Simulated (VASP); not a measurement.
# TaO3 (Pm-3m) in VASP: a series of runs, part 2 of 2

VASP 6.6.1.

### 3 Relaxation of cell and atoms, r2SCAN, collinear spin, ferromagnetic start

Contents of POSCAR:

```
TaO3
1.0
    3.9603443700      0.0000000000      0.0000000000
    0.0000000000      3.9603443700      0.0000000000
    0.0000000000      0.0000000000      3.9603443700
Ta O
1 3
Direct
    0.5000000000      0.5000000000      0.5000000000
    0.0000000000      0.5000000000      0.5000000000
    0.5000000000      0.5000000000      0.0000000000
    0.5000000000      0.0000000000      0.5000000000
```

Contents of INCAR.step1:

```
SYSTEM = TaO3
PREC = Accurate
ENCUT = 660
ISMEAR = 0
SIGMA = 0.1
LREAL = .FALSE.
LASPH = .TRUE.
NELM = 200
ISPIN = 2
MAGMOM = 0 0.39 0.39 0.39
LMAXMIX = 4
GGA = PE
ALGO = Normal
EDIFF = 1E-5
LWAVE = .TRUE.
LCHARG = .FALSE.
GGA_COMPAT = .FALSE.
IBRION = 2
ISIF = 3
EDIFFG = -0.005
NELMIN = 4
NSW = 100
```

Contents of INCAR.step2:

```
SYSTEM = TaO3
PREC = Accurate
ENCUT = 660
EDIFF = 1E-7
ISMEAR = 0
SIGMA = 0.1
LREAL = .FALSE.
LASPH = .TRUE.
NELM = 200
ALGO = Normal
ISIF = 3
LWAVE = .FALSE.
LCHARG = .FALSE.
ISPIN = 2
MAGMOM = 0 0.39 0.39 0.39
LORBIT = 11
LMAXMIX = 4
METAGGA = R2SCAN
LMIXTAU = .TRUE.
IBRION = 2
NSW = 80
EDIFFG = -0.01
ISTART = 1
GGA_COMPAT = .FALSE.
NELMIN = 4
```

Contents of KPOINTS:

```
regular mesh
0
G
  6 6 6
  0 0 0
```

Potentials or basis: VASP PAW PBE potentials, release 64 (Ta_pv, O).

Launch:

```console
> cat potpaw_PBE.64/Ta_pv/POTCAR potpaw_PBE.64/O/POTCAR > POTCAR
> cp INCAR.step1 INCAR
> mpirun -np 1 vasp_std > vasp.out
> cp INCAR.step2 INCAR
> mpirun -np 1 vasp_std > vasp.out
```

OUTCAR:

```text
SYSTEM = TaO3
   PREC = Accurate
   ENCUT = 660
   EDIFF = 1E-7
   ISMEAR = 0
   LREAL = .FALSE.
   LASPH = .TRUE.
   NELM = 200
   ISIF = 3
   ISPIN = 2
   LORBIT = 11
   METAGGA = R2SCAN
   IBRION = 2
   NSW = 80
   EDIFFG = -0.01
   ISTART = 1
   NELMIN = 4

 ion  position               nearest neighbor table
   1  0.500  0.500  0.500-   2 1.98   3 1.98   4 1.98   3 1.98   4 1.98   2 1.98
   2  0.000  0.500  0.500-   1 1.98   1 1.98
   3  0.500  0.500  0.000-   1 1.98   1 1.98
   4  0.500  0.000  0.500-   1 1.98   1 1.98

  LATTYP: Found a simple cubic cell.
 ALAT       =     3.9603443700

  Lattice vectors:

 A1 = (   3.9603443700,   0.0000000000,   0.0000000000)
 A2 = (   0.0000000000,   3.9603443700,   0.0000000000)
 A3 = (   0.0000000000,   0.0000000000,   3.9603443700)

[... 1161 lines left out ...]
  ext. energy  EPLUGINS =         0.00000000
  ---------------------------------------------------
  free energy    TOTEN  =       -76.14018909 eV

  energy without entropy =      -76.12948654  energy(sigma->0) =      -76.13483782

 E-fermi :  -1.1152     XC(G=0):  -9.8245

 val. band max:       -1.1383279579   @ k =   0.3333   0.1667   0.0000
 cond. band min:      -1.1030547229   @ k =   0.1667   0.1667   0.1667
 fundamental gap:      0.0352732350
 Fermi energy:        -1.1151658411

 spin component 1

 k-point     1 :       0.0000    0.0000    0.0000
  band No.  band energies     occupation
      1     -35.8811      1.00000
      2     -35.8810      1.00000
      3     -35.8810      1.00000
      4     -19.9887      1.00000
      5     -19.3513      1.00000
      6     -19.3513      1.00000
[... 903 lines left out ...]
  FREE ENERGIE OF THE ION-ELECTRON SYSTEM (eV)
  ---------------------------------------------------
  free  energy   TOTEN  =       -76.1401890920 eV

  energy  without entropy=      -76.1294865435  energy(sigma->0) =      -76.13483782

 reached required accuracy - stopping structural energy minimisation

 total charge

# of ion       s       p       d       tot
------------------------------------------
    1        0.369   6.380   2.033   8.782
    2        1.579   3.464   0.000   5.043
    3        1.579   3.464   0.000   5.043
    4        1.579   3.464   0.000   5.043
--------------------------------------------------
tot          5.107  16.772   2.033  23.912

 magnetization (x)

# of ion       s       p       d       tot
------------------------------------------
    1       -0.006  -0.009  -0.125  -0.140
    2        0.006   0.328   0.000   0.334
    3        0.006   0.328   0.000   0.334
    4        0.006   0.328   0.000   0.334
--------------------------------------------------
tot          0.012   0.973  -0.125   0.861
```

OUTCAR.step1:

```text
SYSTEM = TaO3
   PREC = Accurate
   ENCUT = 660
   ISMEAR = 0
   LREAL = .FALSE.
   LASPH = .TRUE.
   NELM = 200
   ISPIN = 2
   GGA = PE
   EDIFF = 1E-5
   IBRION = 2
   ISIF = 3
   EDIFFG = -0.005
   NELMIN = 4
   NSW = 100
[... 775 lines left out ...]
     18       6.1405      0.00000
     19       8.7026      0.00000
 Fermi energy:        -0.9817686145

 spin component 2

 k-point     1 :       0.0000    0.0000    0.0000
  band No.  band energies     occupation
      1     -34.6155      1.00000
      2     -34.6155      1.00000
      3     -34.6155      1.00000
      4     -18.1263      1.00000
      5     -17.4336      1.00000
      6     -17.4336      1.00000
[... 460 lines left out ...]
  FREE ENERGIE OF THE ION-ELECTRON SYSTEM (eV)
  ---------------------------------------------------
  free  energy   TOTEN  =       -35.7627135913 eV

  energy  without entropy=      -35.7496399700  energy(sigma->0) =      -35.75617678

 reached required accuracy - stopping structural energy minimisation
```

OSZICAR.step1:

```text
N       E                     dE             d eps       ncg     rms          rms(c)
DAV:   1     0.267764223129E+03    0.26776E+03   -0.18533E+04  1520   0.174E+03
DAV:   2    -0.267496709914E+02   -0.29451E+03   -0.28894E+03  2059   0.416E+02
[... 29 lines left out ...]
   3 F= -.35762697E+02 E0= -.35756196E+02  d E =-.102711E-02  mag=     0.5567
       N       E                     dE             d eps       ncg     rms          rms(c)
DAV:   1    -0.357628962431E+02   -0.19724E-03   -0.51868E-03  1568   0.748E-01    0.139E-01
DAV:   2    -0.357627441416E+02    0.15210E-03   -0.53683E-04  1610   0.168E-01    0.676E-02
DAV:   3    -0.357627176914E+02    0.26450E-04   -0.49460E-05  1595   0.709E-02    0.167E-02
DAV:   4    -0.357627135913E+02    0.41000E-05   -0.13076E-05   865   0.305E-02
   4 F= -.35762714E+02 E0= -.35756177E+02  d E =-.104371E-02  mag=     0.5594
```

Wall time 18 min (1 thread of Oxide Virtual Turin-like, shared host); peak memory 0.27 GiB.

Results:

| Quantity | Value |
| --- | --- |
| Free energy | -76.1402 eV |
| Relaxed volume | 15.19 Å³/atom |
| Relaxed cell | a = 3.932 Å, b = 3.932 Å, c = 3.932 Å, α = 90.00°, β = 90.00°, γ = 90.00° |
| Space group after relaxing (to 0.1 Å) | Pm-3m (No. 221) |
| Energy gained by relaxing | 4.6 meV/atom |
| Ionic steps | 3 |
| Pressure after relaxing | 0.0 GPa |
| Band gap on the k mesh | zero (filled and empty bands overlap) |
| Net moment | 1.00 μB per cell |
| Site moments | Ta -0.14; O +0.33 μB |
| Valence electrons inside the program's atomic spheres | Ta 8.78; O 5.04 |

The path:
| step | energy change (eV) | largest force (eV/Å) | pressure (GPa) | volume (Å³) |
| --- | --- | --- | --- | --- |
| 1 | 0.0000 | 0.0000 | -4.30 | 62.12 |
| 2 | 0.0422 | 0.0000 | 8.70 | 58.45 |
| 3 | -0.0185 | 0.0000 | -0.04 | 60.78 |

Final structure:
```cif
data_structure
_symmetry_space_group_name_H-M 'P 1'
_symmetry_Int_Tables_number 1
_cell_length_a 3.9317
_cell_length_b 3.9317
_cell_length_c 3.9317
_cell_angle_alpha 90.000
_cell_angle_beta 90.000
_cell_angle_gamma 90.000
_cell_volume 60.78
loop_
_atom_site_label
_atom_site_type_symbol
_atom_site_fract_x
_atom_site_fract_y
_atom_site_fract_z
_atom_site_occupancy
Ta1 Ta 0.50000 0.50000 0.50000 1
O1 O 0.00000 0.50000 0.50000 1
O2 O 0.50000 0.50000 0.00000 1
O3 O 0.50000 0.00000 0.50000 1
```

Caveat: the PAW data sets were made with another functional, which shifts forces and pressure a little; spin-orbit coupling is left out, which moves the levels of the heavy elements.

The gap in the log of VASP goes by the Fermi energy; the results here count the filled bands.